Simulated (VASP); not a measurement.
# LaSi3Ir (I4mm) in VASP: single point with PBEsol

Aim: the single point of LaSi3Ir with PBEsol.

Program: VASP 6.6.1. These are calculated values, not measurements. Logs are shortened: lines on timing, memory, paths and dates and some standing lists are left out, and cuts for length are marked.

### 1 The cell of the first run

It takes space group I4mm (No. 107, tetragonal). The conventional cell has a = 4.255 Å, b = 4.255 Å, c = 9.814 Å, α = 90.00°, β = 90.00°, γ = 90.00°. Within 4.3 Å of La (site symmetry 4mm) lie 13 Si at 3.13 to 4.06 Å and 5 Ir at 3.37 to 3.39 Å and 4 La at 4.25 Å. Si (site symmetry 2mm) has 2 Ir at 2.38 Å and 6 Si at 2.59 to 3.01 Å and 2 La at 3.15 Å within 3.2 Å. Si (site symmetry 4mm) has 1 Ir at 2.37 Å and 4 Si at 2.59 Å and 4 La at 3.13 Å within 3.2 Å. Ir (site symmetry 4mm) has 5 Si at 2.37 to 2.38 Å within 3.1 Å.

### 2 Single point, PBEsol

Input file INCAR:

```
SYSTEM = LaSi3Ir
ALGO = Normal ; EDIFF = 1E-7
ENCUT = 520 ; GGA = PS
ISIF = 2 ; ISMEAR = 0
LASPH = .TRUE. ; LCHARG = .TRUE.
LELF = .TRUE. ; LREAL = .FALSE.
LVHAR = .TRUE. ; LWAVE = .FALSE.
NBANDS = 24 ; NELM = 60
PREC = Accurate ; SIGMA = 0.1
```

Input file KPOINTS:

```
k-points
0
G
  12 12 12
  0 0 0
```

Input file POSCAR:

```
LaSi3Ir
1.0
   -2.1273542828      2.1273542828      4.9071978588
    2.1273542828     -2.1273542828      4.9071978588
    2.1273542828      2.1273542828     -4.9071978588
La Si Ir
1 3 1
Direct
   -0.0012952615     -0.0012952615      0.0000000000
    0.7623081176      0.2623081176      0.5000000000
    0.2623081176      0.7623081176      0.5000000000
    0.4124995771      0.4124995771      0.0000000000
    0.6536794491      0.6536794491      0.0000000000
```

Potentials or basis: VASP PAW PBE potentials, release 64 (La, Si, Ir).

Run with:

```bash
$ cat potpaw_PBE.64/La/POTCAR potpaw_PBE.64/Si/POTCAR potpaw_PBE.64/Ir/POTCAR > POTCAR
$ mpirun -np 1 vasp_std > vasp.out
```

OUTCAR:

```text
SYSTEM = LaSi3Ir
   EDIFF = 1E-7
   ENCUT = 520
   GGA = PS
   ISIF = 2
   ISMEAR = 0
   LASPH = .TRUE.
   LREAL = .FALSE.
   NELM = 60
   PREC = Accurate

 ion  position               nearest neighbor table
   1  0.999  0.999  0.000-   4 3.13   4 3.13   4 3.13   4 3.13   2 3.15   3 3.15   3 3.15   2 3.15
                             3 3.35   2 3.35   2 3.35   3 3.35   5 3.37   5 3.37   5 3.37   5 3.37
   2  0.762  0.262  0.500-   5 2.38   5 2.38   4 2.59   4 2.59   3 3.01   3 3.01   3 3.01   3 3.01
                             1 3.15   1 3.15   1 3.35   1 3.35
   3  0.262  0.762  0.500-   5 2.38   5 2.38   4 2.59   4 2.59   2 3.01   2 3.01   2 3.01   2 3.01
                             1 3.15   1 3.15   1 3.35   1 3.35
   4  0.412  0.412  0.000-   5 2.37   3 2.59   2 2.59   3 2.59   2 2.59   1 3.13   1 3.13   1 3.13
                             1 3.13
   5  0.654  0.654  0.000-   4 2.37   2 2.38   3 2.38   2 2.38   3 2.38   1 3.37   1 3.37   1 3.37
                             1 3.37   1 3.39

  LATTYP: Found a body centered tetragonal cell.
 ALAT       =     4.2547085656
 C/A-ratio  =     2.3067139773

  Lattice vectors:

 A1 = (  -2.1273542828,   2.1273542828,   4.9071978588)
 A2 = (   2.1273542828,  -2.1273542828,   4.9071978588)
 A3 = (   2.1273542828,   2.1273542828,  -4.9071978588)

Analysis of symmetry for initial positions (statically):
=====================================================================
 Subroutine PRICEL returns:
 Original cell was already a primitive cell.

 Routine SETGRP: Setting up the symmetry group for a
 body centered tetragonal supercell.

 Subroutine GETGRP returns: Found  8 space group operations
 (whereof  8 operations were pure point group operations)
 out of a pool of 16 trial point group operations.

The static configuration has the point symmetry C_4v.

Analysis of symmetry for dynamics (positions and initial velocities):
=====================================================================
 Subroutine PRICEL returns:
 Original cell was already a primitive cell.

 Routine SETGRP: Setting up the symmetry group for a
 body centered tetragonal supercell.

 Subroutine GETGRP returns: Found  8 space group operations
 (whereof  8 operations were pure point group operations)
 out of a pool of 16 trial point group operations.

The dynamic configuration has the point symmetry C_4v.

 Subroutine INISYM returns: Found  8 space group operations
 (whereof  8 operations are pure point group operations),
 and found     1 'primitive' translations

----------------------------------------------------------------------------------------

                                     Primitive cell

  volume of cell :      88.8328

  direct lattice vectors                    reciprocal lattice vectors
    -2.127354283  2.127354283  4.907197859     0.000000000  0.235033724  0.101891143
     2.127354283 -2.127354283  4.907197859     0.235033724  0.000000000  0.101891143
     2.127354283  2.127354283 -4.907197859     0.235033724  0.235033724  0.000000000

  length of vectors
     5.756028432  5.756028432  5.756028432     0.256169195  0.256169195  0.332387881

  position of ions in fractional coordinates (direct lattice)
     0.998704739  0.998704739  0.000000000
     0.762308118  0.262308118  0.500000000
     0.262308118  0.762308118  0.500000000
     0.412499577  0.412499577  0.000000000
     0.653679449  0.653679449  0.000000000

  ion indices of the primitive-cell ions
   primitive index   ion index
                 1           1
                 2           2
                 3           3
                 4           4
                 5           5

----------------------------------------------------------------------------------------

 KPOINTS: k-points

Automatic generation of k-mesh.
 Grid dimensions read from file:
 generate k-points for:   12   12   12

 Generating k-lattice:

  Cartesian coordinates                     Fractional coordinates (reciprocal lattice)
     0.000000000  0.019586144  0.008490929     0.083333333 -0.000000000  0.000000000
     0.019586144  0.000000000  0.008490929    -0.000000000  0.083333333  0.000000000
     0.019586144  0.019586144  0.000000000     0.000000000  0.000000000  0.083333333

  Length of vectors
     0.021347433  0.021347433  0.027698990

  Shift w.r.t. Gamma in fractional coordinates (k-lattice)
     0.000000000  0.000000000  0.000000000

 Subroutine IBZKPT returns following result:
 ===========================================

 Found    163 irreducible k-points:

 Following reciprocal coordinates:
            Coordinates               Weight
  0.000000  0.000000  0.000000      1.000000
  0.083333  0.000000 -0.000000      8.000000
  0.166667  0.000000  0.000000      8.000000
  0.250000  0.000000  0.000000      8.000000
  0.333333  0.000000 -0.000000      8.000000
  0.416667  0.000000  0.000000      8.000000
[... 16 lines left out ...]
  0.500000  0.166667  0.000000     16.000000
 -0.416667  0.166667 -0.000000     16.000000
 [... further k-points ...]
   k-points           NKPTS =    163   k-points in BZ     NKDIM =    163   number of bands    NBANDS=     24
   number of dos      NEDOS =    301   number of ions     NIONS =      5
   total plane-waves  NPLWV = 110592
   dimension x,y,z NGX =    48 NGY =   48 NGZ =   48
   dimension x,y,z NGXF=    96 NGYF=   96 NGZF=   96
   ions per type =               1   3   1
   NGX,Y,Z   is equivalent  to a cutoff of  13.86, 13.86, 13.86 a.u.
   NGXF,Y,Z  is equivalent  to a cutoff of  27.73, 27.73, 27.73 a.u.
 SYSTEM =  LaSi3Ir
   PREC   = accura    normal or accurate (medium, high low for compatibility)
   ISTART =      0    job   : 0-new  1-cont  2-samecut
   ICHARG =      2    charge: 1-file 2-atom 10-const
   ISPIN  =      1    spin polarized calculation?
   LNONCOLLINEAR =      F non collinear calculations
   LSORBIT =      F    spin-orbit coupling
   LASPH  =      T    aspherical Exc in radial PAW
   ENCUT  =  520.0 eV  38.22 Ry    6.18 a.u.  10.70 10.70 10.70*2*pi/ulx,y,z
   NELM   =     60;   NELMIN=  2; NELMDL= -5     # of ELM steps
   EDIFF  = 0.1E-06   stopping-criterion for ELM
   LREAL  =      F    real-space projection
   EDIFFG = 0.1E-05   stopping-criterion for IOM
   NSW    =      0    number of steps for IOM
   IBRION =     -1    ionic relax: 0-MD 1-quasi-New 2-CG
   NFREE  =      0    steps in history (QN), initial steepest desc. (CG)
   ISIF   =      2    stress and relaxation
   ISYM   =      2    0-nonsym 1-usesym 2-fastsym
   POTIM  = 0.5000    time-step for ionic-motion
   TEBEG  =    0.0;   TEEND  =   0.0 temperature during run
   PSTRESS=    0.0 pullay stress
   NELECT =      32.0000    total number of electrons
   NUPDOWN=      -1.0000    fix difference up-down
   EMIN   =  10.00;   EMAX   =-10.00  energy-range for DOS
   EFERMI =   0.00;   METHOD = LEGACY
   ISMEAR =     0;   SIGMA  =   0.10  broadening in eV -4-tet -1-fermi 0-gaus
   EFERMI_NEDOS =   21; number of points for ismear=-14 and -15
   IALGO  =     38    algorithm
   IMIX   =      4    mixing-type and parameters
     AMIX     =   0.40;   BMIX     =  1.00
     AMIX_MAG =   1.60;   BMIX_MAG =  1.00
  volume/ion in A,a.u.               =      17.77       119.89
  Fermi-wavevector in a.u.,A,eV,Ry     =   1.164842  2.201233 18.461164  1.356857
  Thomas-Fermi vector in A             =   2.301375
   LORBIT       =      0    0 simple, 1 ext, 2 COOP (PROOUT), +10 PAW based schemes
   GGA     = PS    functional components
   LHFCALC =     F    Hartree Fock is set to
   AEXX    =    0.0000 exact exchange contribution
   IVDW    =     0    specifies the selected vdW correction
   LEPSILON=     F    determine dielectric tensor
   LRPA    =     F    only Hartree local field effects (RPA)
 non-spin polarized calculation
 Gauss-broadening in eV      SIGMA  =   0.10
  energy-cutoff  :      520.00
  volume of cell :       88.83
 maximum number of plane-waves:      2420
 NGX is ok and might be reduce to    48
   NGX = 21   NGY = 21   NGZ = 21

 number of electron      32.0000000 magnetization

 Free energy of the ion-electron system (eV)
  ---------------------------------------------------
  ext. energy  EPLUGINS =         0.00000000
  ---------------------------------------------------
  free energy    TOTEN  =       -37.01068147 eV

  energy without entropy =      -37.00172973  energy(sigma->0) =      -37.00620560

 E-fermi :   9.6065     XC(G=0): -11.3584

 val. band max:        9.6008861099   @ k =  -0.0833  -0.2500   0.0833
 cond. band min:       9.6085444836   @ k =   0.5000   0.0000   0.0000
 fundamental gap:      0.0076583737
 Fermi energy:         9.6065329075

 k-point     1 :       0.0000    0.0000    0.0000
  band No.  band energies     occupation
      1     -22.6377      2.00000
      2      -6.6679      2.00000
      3      -6.3839      2.00000
      4      -6.3839      2.00000
      5      -2.3253      2.00000
      6       2.8123      2.00000
[... 16 lines left out ...]
     23      12.3345      0.00000
     24      12.4735      0.00000

 k-point     2 :       0.0833    0.0000   -0.0000
  band No.  band energies     occupation
      1     -22.6364      2.00000
      2      -6.6688      2.00000
      3      -6.4185      2.00000
      4      -6.3814      2.00000
      5      -2.2348      2.00000
      6       2.6531      2.00000
[... 16 lines left out ...]
     23      12.3433      0.00000
     24      12.4773      0.00000

 k-point     3 :       0.1667    0.0000    0.0000
  band No.  band energies     occupation
      1     -22.6326      2.00000
      2      -6.6729      2.00000
      3      -6.5064      2.00000
      4      -6.3745      2.00000
      5      -1.9804      2.00000
      6       2.1769      2.00000
[... 16 lines left out ...]
     23      12.3620      0.00000
     24      12.5000      0.00000
[... 514 lines left out ...]
 k-point    23 :       0.5000    0.1667    0.0000
  band No.  band energies     occupation
      1     -22.6130      2.00000
      2      -6.8221      2.00000
      3      -6.6296      2.00000
      4      -6.4404      2.00000
      5      -0.2997      2.00000
      6       0.4461      2.00000
[... 16 lines left out ...]
     23      12.3146      0.00000
     24      12.4350      0.00000

 k-point    24 :      -0.4167    0.1667   -0.0000
  band No.  band energies     occupation
      1     -22.6145      2.00000
      2      -6.7967      2.00000
      3      -6.6219      2.00000
      4      -6.4438      2.00000
      5      -0.6096      2.00000
      6       0.7129      2.00000
[... 16 lines left out ...]
     23      12.3179      0.00000
     24      12.4581      0.00000

 [... further k-points ...]

------------------------ aborting loop because EDIFF is reached ----------------------------------------

  FORCE on cell =-STRESS in cart. coord.  units (eV):
  Direction    XX          YY          ZZ          XY          YZ          ZX
  --------------------------------------------------------------------------------------
  -------------------------------------------------------------------------------------
  Total        0.1135911      0.1135911      0.1187727      0.0000000      0.0000000      0.0000000
  in kB        2.0487163      2.0487163      2.1421709      0.0000000      0.0000000      0.0000000
  external PRESSURE =       2.0798678 kB  Pullay stress =       0.0000000 kB

 VOLUME and BASIS-vectors are now :
 -----------------------------------------------------------------------------
  energy-cutoff  :      520.00
  volume of cell :       88.83
      direct lattice vectors                 reciprocal lattice vectors
    -2.127354283  2.127354283  4.907197859     0.000000000  0.235033724  0.101891143
     2.127354283 -2.127354283  4.907197859     0.235033724  0.000000000  0.101891143
     2.127354283  2.127354283 -4.907197859     0.235033724  0.235033724  0.000000000

 POSITION                                       TOTAL-FORCE (eV/Angst)
 -----------------------------------------------------------------------------------
      0.00000      0.00000      9.80168        -0.000000     -0.000000      0.004204
      0.00000      2.12735      2.57440         0.000000      0.000000      0.022853
      2.12735      0.00000      2.57440         0.000000      0.000000      0.022853
      0.00000      0.00000      4.04843        -0.000000     -0.000000     -0.016965
      0.00000      0.00000      6.41547         0.000000      0.000000     -0.032945
 -----------------------------------------------------------------------------------
    total drift:                               -0.000000     -0.000000      0.000766

  FREE ENERGIE OF THE ION-ELECTRON SYSTEM (eV)
  ---------------------------------------------------
  free  energy   TOTEN  =       -37.0106814723 eV

  energy  without entropy=      -37.0017297290  energy(sigma->0) =      -37.00620560
```

Wall time 6.8 min (1 thread of Intel Xeon 6975P-C (Granite Rapids), shared host); peak memory 0.64 GiB.

What came out:

```
Free energy            : -37.0107 eV
Pressure               : 0.2 GPa
Largest force          : 0.033 eV/Å
Band gap on the k mesh : zero (bands 16 and 17 overlap by 1.72 eV)
```

Forces in eV/Å, atoms in the order of the input:
```
La   0.000  0.000  0.004
Si   0.000  0.000  0.023
Si   0.000  0.000  0.023
Si   0.000  0.000 -0.017
Ir   0.000  0.000 -0.033
```

Caveat: the PAW data sets were made with another functional, which shifts forces and pressure a little; spin-orbit coupling is left out, which moves the levels of the heavy elements.
